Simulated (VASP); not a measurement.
# SrMg (R-3m) in VASP: notebook, part 2 of 2

VASP 6.6.1.

## Step 3: Single point, PBEsol

Input file INCAR:

```
SYSTEM = SrMg
PREC = Accurate ; ENCUT = 520
EDIFF = 1E-6 ; ISMEAR = 0
SIGMA = 0.15 ; LREAL = .False.
LASPH = .True. ; NELM = 60
ALGO = Normal ; ISIF = 2
LWAVE = .False. ; LCHARG = .False.
GGA = PS ; NBANDS = 13
```

Input file KPOINTS:

```
regular mesh
0
Gamma
  7 7 7
  0 0 0
```

Input file POSCAR:

```
SrMg
1.0
    2.0418069200      1.1788377700      5.5224155500
   -2.0418069200      1.1788377700      5.5224155500
    0.0000000000     -2.3576755500      5.5224155500
Sr Mg
1 1
Direct
    0.5000000010      0.5000000010      0.4999999989
    0.0000000000      0.0000000000      0.0000000000
```

Potentials or basis: VASP PAW PBE potentials, release 64 (Sr_sv, Mg).

Run with:

```bash
$ cat potpaw_PBE.64/Sr_sv/POTCAR potpaw_PBE.64/Mg/POTCAR > POTCAR
$ mpirun -np 1 vasp_std > vasp.out
```

OUTCAR:

```text
SYSTEM = SrMg
   PREC = Accurate
   ENCUT = 520
   EDIFF = 1E-6
   ISMEAR = 0
   LREAL = .False.
   LASPH = .True.
   NELM = 60
   ISIF = 2
   GGA = PS

 ion  position               nearest neighbor table
   1  0.500  0.500  0.500-   2 3.63   2 3.63   2 3.63   2 3.63   2 3.63   2 3.63
   2  0.000  0.000  0.000-   1 3.63   1 3.63   1 3.63   1 3.63   1 3.63   1 3.63

  LATTYP: Found a trigonal (rhomboedric) cell.
 ALAT       =     6.0046404966
 COS(alpha) =     0.7687480968

  Lattice vectors:

 A1 = (   2.0418069200,   1.1788377700,   5.5224155500)
 A2 = (  -2.0418069200,   1.1788377700,   5.5224155500)
 A3 = (   0.0000000000,  -2.3576755500,   5.5224155500)

Analysis of symmetry for initial positions (statically):
=====================================================================
 Subroutine PRICEL returns:
 Original cell was already a primitive cell.

 Routine SETGRP: Setting up the symmetry group for a
 trigonal (rhombohedral) supercell.

 Subroutine GETGRP returns: Found 12 space group operations
 (whereof 12 operations were pure point group operations)
 out of a pool of 12 trial point group operations.

The static configuration has the point symmetry D_3d.

Analysis of symmetry for dynamics (positions and initial velocities):
=====================================================================
 Subroutine PRICEL returns:
 Original cell was already a primitive cell.

 Routine SETGRP: Setting up the symmetry group for a
 trigonal (rhombohedral) supercell.

 Subroutine GETGRP returns: Found 12 space group operations
 (whereof 12 operations were pure point group operations)
 out of a pool of 12 trial point group operations.

The dynamic configuration has the point symmetry D_3d.

 Subroutine INISYM returns: Found 12 space group operations
 (whereof 12 operations are pure point group operations),
 and found     1 'primitive' translations

----------------------------------------------------------------------------------------

                                     Primitive cell

  volume of cell :      79.7534

  direct lattice vectors                    reciprocal lattice vectors
     2.041806920  1.178837770  5.522415550     0.244881137  0.141382191  0.060360060
    -2.041806920  1.178837770  5.522415550    -0.244881137  0.141382191  0.060360060
     0.000000000 -2.357675550  5.522415550     0.000000000 -0.282764381  0.060360060

  length of vectors
     6.004640497  6.004640497  6.004640498     0.289134972  0.289134972  0.289134972

  position of ions in fractional coordinates (direct lattice)
     0.500000001  0.500000001  0.499999999
     0.000000000  0.000000000  0.000000000

  ion indices of the primitive-cell ions
   primitive index   ion index
                 1           1
                 2           2

----------------------------------------------------------------------------------------

 KPOINTS: regular mesh

Automatic generation of k-mesh.
 Grid dimensions read from file:
 generate k-points for:    7    7    7

 Generating k-lattice:

  Cartesian coordinates                     Fractional coordinates (reciprocal lattice)
     0.034983020  0.020197456  0.008622866     0.142857143  0.000000000  0.000000000
    -0.034983020  0.020197456  0.008622866     0.000000000  0.142857143  0.000000000
     0.000000000 -0.040394912  0.008622866     0.000000000  0.000000000  0.142857143

  Length of vectors
     0.041304996  0.041304996  0.041304996

  Shift w.r.t. Gamma in fractional coordinates (k-lattice)
     0.000000000  0.000000000  0.000000000

 Subroutine IBZKPT returns following result:
 ===========================================

 Found     44 irreducible k-points:

 Following reciprocal coordinates:
            Coordinates               Weight
  0.000000  0.000000  0.000000      1.000000
  0.142857 -0.000000 -0.000000      6.000000
  0.285714 -0.000000  0.000000      6.000000
  0.428571 -0.000000 -0.000000      6.000000
  0.142857  0.142857 -0.000000      6.000000
  0.285714  0.142857 -0.000000     12.000000
[... 16 lines left out ...]
  0.285714  0.285714  0.142857      6.000000
  0.428571  0.285714  0.142857     12.000000
 [... further k-points ...]
   k-points           NKPTS =     44   k-points in BZ     NKDIM =     44   number of bands    NBANDS=     13
   number of dos      NEDOS =    301   number of ions     NIONS =      2
   total plane-waves  NPLWV = 110592
   dimension x,y,z NGX =    48 NGY =   48 NGZ =   48
   dimension x,y,z NGXF=    96 NGYF=   96 NGZF=   96
   ions per type =               1   1
   NGX,Y,Z   is equivalent  to a cutoff of  13.29, 13.29, 13.29 a.u.
   NGXF,Y,Z  is equivalent  to a cutoff of  26.58, 26.58, 26.58 a.u.
 SYSTEM =  SrMg
   PREC   = accura    normal or accurate (medium, high low for compatibility)
   ISTART =      0    job   : 0-new  1-cont  2-samecut
   ICHARG =      2    charge: 1-file 2-atom 10-const
   ISPIN  =      1    spin polarized calculation?
   LNONCOLLINEAR =      F non collinear calculations
   LSORBIT =      F    spin-orbit coupling
   LASPH  =      T    aspherical Exc in radial PAW
   ENCUT  =  520.0 eV  38.22 Ry    6.18 a.u.  11.16 11.16 11.16*2*pi/ulx,y,z
   NELM   =     60;   NELMIN=  2; NELMDL= -5     # of ELM steps
   EDIFF  = 0.1E-05   stopping-criterion for ELM
   LREAL  =      F    real-space projection
   EDIFFG = 0.1E-04   stopping-criterion for IOM
   NSW    =      0    number of steps for IOM
   IBRION =     -1    ionic relax: 0-MD 1-quasi-New 2-CG
   NFREE  =      0    steps in history (QN), initial steepest desc. (CG)
   ISIF   =      2    stress and relaxation
   ISYM   =      2    0-nonsym 1-usesym 2-fastsym
   POTIM  = 0.5000    time-step for ionic-motion
   TEBEG  =    0.0;   TEEND  =   0.0 temperature during run
   PSTRESS=    0.0 pullay stress
   NELECT =      12.0000    total number of electrons
   NUPDOWN=      -1.0000    fix difference up-down
   EMIN   =  10.00;   EMAX   =-10.00  energy-range for DOS
   EFERMI =   0.00;   METHOD = LEGACY
   ISMEAR =     0;   SIGMA  =   0.15  broadening in eV -4-tet -1-fermi 0-gaus
   EFERMI_NEDOS =   21; number of points for ismear=-14 and -15
   IALGO  =     38    algorithm
   IMIX   =      4    mixing-type and parameters
     AMIX     =   0.40;   BMIX     =  1.00
     AMIX_MAG =   1.60;   BMIX_MAG =  1.00
  volume/ion in A,a.u.               =      39.88       269.10
  Fermi-wavevector in a.u.,A,eV,Ry     =   0.870734  1.645449 10.315637  0.758178
  Thomas-Fermi vector in A             =   1.989742
   LORBIT       =      0    0 simple, 1 ext, 2 COOP (PROOUT), +10 PAW based schemes
   GGA     = PS    functional components
   LHFCALC =     F    Hartree Fock is set to
   AEXX    =    0.0000 exact exchange contribution
   IVDW    =     0    specifies the selected vdW correction
   LEPSILON=     F    determine dielectric tensor
   LRPA    =     F    only Hartree local field effects (RPA)
 non-spin polarized calculation
 Gauss-broadening in eV      SIGMA  =   0.15
  energy-cutoff  :      520.00
  volume of cell :       79.75
 maximum number of plane-waves:      2187
 NGX is ok and might be reduce to    48
   NGX = 23   NGY = 23   NGZ = 23

 number of electron      12.0000000 magnetization

 Free energy of the ion-electron system (eV)
  ---------------------------------------------------
  ext. energy  EPLUGINS =         0.00000000
  ---------------------------------------------------
  free energy    TOTEN  =        -3.30123236 eV

  energy without entropy =       -3.28033842  energy(sigma->0) =       -3.29078539

 E-fermi :   1.4996     XC(G=0):  -7.7318

 val. band max:        1.4418099479   @ k =   0.2857  -0.0000   0.0000
 cond. band min:       1.5210407328   @ k =  -0.4286   0.1429   0.0000
 fundamental gap:      0.0792307849
 Fermi energy:         1.4995819297

 k-point     1 :       0.0000    0.0000    0.0000
  band No.  band energies     occupation
      1     -34.5632      2.00000
      2     -16.6026      2.00000
      3     -16.4722      2.00000
      4     -16.4722      2.00000
      5      -3.1196      2.00000
      6       1.2204      1.99153
      7       2.0897      0.00000
      8       4.2479      0.00000
      9       4.2479      0.00000
     10       5.5029      0.00000
     11       5.5029      0.00000
     12       7.7552      0.00000
     13       7.9765      0.00000
[... 353 lines left out ...]
 k-point    24 :       0.4286    0.2857    0.1429
  band No.  band energies     occupation
      1     -34.5544      2.00000
      2     -16.5891      2.00000
      3     -16.5872      2.00000
      4     -16.5077      2.00000
      5      -1.9125      2.00000
      6       0.3877      2.00000
      7       2.6888      0.00000
      8       3.6183      0.00000
      9       4.0392      0.00000
     10       4.8179      0.00000
     11       5.1566      0.00000
     12       6.4645      0.00000
     13       7.8530      0.00000

 [... further k-points ...]
[... 5 lines left out ...]
  --------------------------------------------------------------------------------------
  -------------------------------------------------------------------------------------
  Total       -0.5036535     -0.5036535      0.1166903      0.0000000     -0.0000000     -0.0000000
  in kB      -10.1179692    -10.1179691      2.3442088      0.0000000     -0.0000000     -0.0000000
  external PRESSURE =      -5.9639098 kB  Pullay stress =       0.0000000 kB

 VOLUME and BASIS-vectors are now :
 -----------------------------------------------------------------------------
  energy-cutoff  :      520.00
  volume of cell :       79.75
      direct lattice vectors                 reciprocal lattice vectors
     2.041806920  1.178837770  5.522415550     0.244881137  0.141382191  0.060360060
    -2.041806920  1.178837770  5.522415550    -0.244881137  0.141382191  0.060360060
     0.000000000 -2.357675550  5.522415550     0.000000000 -0.282764381  0.060360060

 POSITION                                       TOTAL-FORCE (eV/Angst)
 -----------------------------------------------------------------------------------
      0.00000     -0.00000      8.28362         0.000000     -0.000000     -0.000000
      0.00000      0.00000      0.00000         0.000000      0.000000      0.000000
 -----------------------------------------------------------------------------------
    total drift:                               -0.000000     -0.000004     -0.000004

  FREE ENERGIE OF THE ION-ELECTRON SYSTEM (eV)
  ---------------------------------------------------
  free  energy   TOTEN  =        -3.3012323575 eV

  energy  without entropy=       -3.2803384227  energy(sigma->0) =       -3.29078539
```

OSZICAR:

```text
N       E                     dE             d eps       ncg     rms          rms(c)
DAV:   1     0.462939426457E+02    0.46294E+02   -0.53340E+03  1160   0.736E+02
DAV:   2     0.145606719953E+00   -0.46148E+02   -0.44891E+02  1390   0.157E+02
DAV:   3    -0.327057063696E+01   -0.34162E+01   -0.33905E+01  2112   0.321E+01
DAV:   4    -0.335404535757E+01   -0.83475E-01   -0.83439E-01  1455   0.438E+00
DAV:   5    -0.335550647372E+01   -0.14611E-02   -0.14610E-02  1781   0.540E-01    0.160E+01
DAV:   6    -0.330973958826E+01    0.45767E-01   -0.77181E-02  1409   0.127E+00    0.824E+00
DAV:   7    -0.330221053134E+01    0.75291E-02   -0.49897E-02  1516   0.127E+00    0.683E-01
DAV:   8    -0.330118105467E+01    0.10295E-02   -0.51986E-03  1397   0.389E-01    0.251E-01
DAV:   9    -0.330122294366E+01   -0.41889E-04   -0.34781E-04  1724   0.105E-01    0.445E-02
DAV:  10    -0.330122946167E+01   -0.65180E-05   -0.37297E-05  1531   0.253E-02    0.157E-02
DAV:  11    -0.330123254301E+01   -0.30813E-05   -0.18374E-06  1483   0.118E-02    0.745E-03
DAV:  12    -0.330123235750E+01    0.18551E-06   -0.13799E-07   887   0.254E-03
   1 F= -.33012324E+01 E0= -.32907854E+01  d E =-.208939E-01
```

stdout:

```text
POSCAR found type information on POSCAR SrMg
 POSCAR found :  2 types and       2 ions
 scaLAPACK will be used
 -----------------------------------------------------------------------------
|                                                                             |
|                                                                             |
|     You enforced a specific xc type in the INCAR file but a different       |
|     I HOPE YOU KNOW WHAT YOU ARE DOING!                                     |
|                                                                             |
 -----------------------------------------------------------------------------

 LDA part: xc-table for (Slater+PW92), standard interpolation
 POSCAR, INCAR and KPOINTS ok, starting setup
 FFT: planning ... GRIDC
 FFT: planning ... GRID_SOFT
 FFT: planning ... GRID
 WAVECAR not read
 entering main loop
```

Run time: 82 s. Hardware: 1 thread of Intel Xeon Platinum 8375C at 2.90GHz (Ice Lake), shared host; peak memory 0.33 GiB.

Results:

| Item | Value |
| --- | --- |
| Free energy | -3.3012 eV |
| Pressure | -0.6 GPa |
| Band gap on the k mesh | zero (band 6 reaches 1.91 eV, above the bottom of band 7 at 1.24 eV) |

Levels at points of the mesh, in eV from the Fermi level:
```
           k point  band 2  band 3  band 4  band 5  band 6  band 7  band 8  band 9  band 10  band 11
(0.00, 0.00, 0.00)  -18.10  -17.97  -17.97   -4.62   -0.28    0.59    2.75    2.75     4.00     4.00
```

Caveat: the PAW data sets were made with another functional, which shifts forces and pressure a little.

## Step 4: Single point, PBEsol

Input file INCAR:

```
PREC = Accurate ; ENCUT = 520
EDIFF = 1E-6 ; ISMEAR = 0
SIGMA = 0.15 ; LREAL = F
LASPH = T ; NELM = 60
ALGO = Normal ; ISIF = 2
LWAVE = F ; LCHARG = T
GGA = PS ; LELF = T
LVHAR = T ; NBANDS = 13
```

Input file KPOINTS:

```
regular mesh
0
Gamma
  7 7 7
```

POSCAR is that of step 3.

Potentials or basis: VASP PAW PBE potentials, release 64 (Sr_sv, Mg).

Run with:

```bash
$ cat potpaw_PBE.64/Sr_sv/POTCAR potpaw_PBE.64/Mg/POTCAR > POTCAR
$ mpirun -np 1 vasp_std > vasp.out
```

OUTCAR:

```text
PREC = Accurate
   ENCUT = 520
   EDIFF = 1E-6
   ISMEAR = 0
   LREAL = F
   LASPH = T
   NELM = 60
   ISIF = 2
   GGA = PS

 ion  position               nearest neighbor table
   1  0.500  0.500  0.500-   2 3.63   2 3.63   2 3.63   2 3.63   2 3.63   2 3.63
   2  0.000  0.000  0.000-   1 3.63   1 3.63   1 3.63   1 3.63   1 3.63   1 3.63

  LATTYP: Found a trigonal (rhomboedric) cell.
 ALAT       =     6.0046404966
 COS(alpha) =     0.7687480968

  Lattice vectors:

 A1 = (   2.0418069200,   1.1788377700,   5.5224155500)
 A2 = (  -2.0418069200,   1.1788377700,   5.5224155500)
 A3 = (   0.0000000000,  -2.3576755500,   5.5224155500)

Analysis of symmetry for initial positions (statically):
=====================================================================
 Subroutine PRICEL returns:
 Original cell was already a primitive cell.

 Routine SETGRP: Setting up the symmetry group for a
 trigonal (rhombohedral) supercell.

 Subroutine GETGRP returns: Found 12 space group operations
 (whereof 12 operations were pure point group operations)
 out of a pool of 12 trial point group operations.

The static configuration has the point symmetry D_3d.

Analysis of symmetry for dynamics (positions and initial velocities):
=====================================================================
 Subroutine PRICEL returns:
 Original cell was already a primitive cell.

 Routine SETGRP: Setting up the symmetry group for a
 trigonal (rhombohedral) supercell.

 Subroutine GETGRP returns: Found 12 space group operations
 (whereof 12 operations were pure point group operations)
 out of a pool of 12 trial point group operations.

The dynamic configuration has the point symmetry D_3d.

 Subroutine INISYM returns: Found 12 space group operations
 (whereof 12 operations are pure point group operations),
 and found     1 'primitive' translations

[... 116 lines left out ...]
  Fermi-wavevector in a.u.,A,eV,Ry     =   0.870734  1.645449 10.315637  0.758178
  Thomas-Fermi vector in A             =   1.989742
   LORBIT       =      0    0 simple, 1 ext, 2 COOP (PROOUT), +10 PAW based schemes
   GGA     = PS    functional components
   LHFCALC =     F    Hartree Fock is set to
   AEXX    =    0.0000 exact exchange contribution
   IVDW    =     0    specifies the selected vdW correction
   LEPSILON=     F    determine dielectric tensor
   LRPA    =     F    only Hartree local field effects (RPA)
 non-spin polarized calculation
 Gauss-broadening in eV      SIGMA  =   0.15
  energy-cutoff  :      520.00
  volume of cell :       79.75
 maximum number of plane-waves:      2187
 NGX is ok and might be reduce to    48
   NGX = 23   NGY = 23   NGZ = 23

 number of electron      12.0000000 magnetization

 Free energy of the ion-electron system (eV)
  ---------------------------------------------------
  ext. energy  EPLUGINS =         0.00000000
  ---------------------------------------------------
  free energy    TOTEN  =        -3.30123236 eV

  energy without entropy =       -3.28033842  energy(sigma->0) =       -3.29078539

 E-fermi :   1.4996     XC(G=0):  -7.7318

 val. band max:        1.4418099479   @ k =   0.2857  -0.0000   0.0000
 cond. band min:       1.5210407328   @ k =  -0.4286   0.1429   0.0000
 fundamental gap:      0.0792307849
 Fermi energy:         1.4995819297

 k-point     1 :       0.0000    0.0000    0.0000
  band No.  band energies     occupation
      1     -34.5632      2.00000
      2     -16.6026      2.00000
      3     -16.4722      2.00000
      4     -16.4722      2.00000
      5      -3.1196      2.00000
      6       1.2204      1.99153
      7       2.0897      0.00000
      8       4.2479      0.00000
      9       4.2479      0.00000
     10       5.5029      0.00000
     11       5.5029      0.00000
     12       7.7552      0.00000
     13       7.9765      0.00000
[... 354 lines left out ...]
  band No.  band energies     occupation
      1     -34.5544      2.00000
      2     -16.5891      2.00000
      3     -16.5872      2.00000
      4     -16.5077      2.00000
      5      -1.9125      2.00000
      6       0.3877      2.00000
      7       2.6888      0.00000
      8       3.6183      0.00000
      9       4.0392      0.00000
     10       4.8179      0.00000
     11       5.1566      0.00000
     12       6.4645      0.00000
     13       7.8530      0.00000

 [... further k-points ...]
[... 5 lines left out ...]
  --------------------------------------------------------------------------------------
  -------------------------------------------------------------------------------------
  Total       -0.5036535     -0.5036535      0.1166903      0.0000000     -0.0000000     -0.0000000
  in kB      -10.1179692    -10.1179691      2.3442088      0.0000000     -0.0000000     -0.0000000
  external PRESSURE =      -5.9639098 kB  Pullay stress =       0.0000000 kB

 VOLUME and BASIS-vectors are now :
 -----------------------------------------------------------------------------
  energy-cutoff  :      520.00
  volume of cell :       79.75
      direct lattice vectors                 reciprocal lattice vectors
     2.041806920  1.178837770  5.522415550     0.244881137  0.141382191  0.060360060
    -2.041806920  1.178837770  5.522415550    -0.244881137  0.141382191  0.060360060
     0.000000000 -2.357675550  5.522415550     0.000000000 -0.282764381  0.060360060

 POSITION                                       TOTAL-FORCE (eV/Angst)
 -----------------------------------------------------------------------------------
      0.00000     -0.00000      8.28362         0.000000     -0.000000     -0.000000
      0.00000      0.00000      0.00000         0.000000      0.000000      0.000000
 -----------------------------------------------------------------------------------
    total drift:                               -0.000000     -0.000004     -0.000004

  FREE ENERGIE OF THE ION-ELECTRON SYSTEM (eV)
  ---------------------------------------------------
  free  energy   TOTEN  =        -3.3012323575 eV

  energy  without entropy=       -3.2803384227  energy(sigma->0) =       -3.29078539
```

stdout:

```text
POSCAR found type information on POSCAR SrMg
 POSCAR found :  2 types and       2 ions
 scaLAPACK will be used
 -----------------------------------------------------------------------------
|                                                                             |
|                                                                             |
|     You enforced a specific xc type in the INCAR file but a different       |
|     I HOPE YOU KNOW WHAT YOU ARE DOING!                                     |
|                                                                             |
 -----------------------------------------------------------------------------

 LDA part: xc-table for (Slater+PW92), standard interpolation
 POSCAR, INCAR and KPOINTS ok, starting setup
 FFT: planning ... GRIDC
 FFT: planning ... GRID_SOFT
 FFT: planning ... GRID
 WAVECAR not read
 entering main loop
```

It took 77 s on 1 thread of Intel Xeon Platinum 8375C at 2.90GHz (Ice Lake), shared host; peak memory 0.33 GiB.

Results:

* Free energy: -3.3012 eV
* Pressure: -0.6 GPa
* Band gap on the k mesh: zero (band 6 reaches 1.91 eV, above the bottom of band 7 at 1.24 eV)

Caveat: the PAW data sets were made with another functional, which shifts forces and pressure a little.
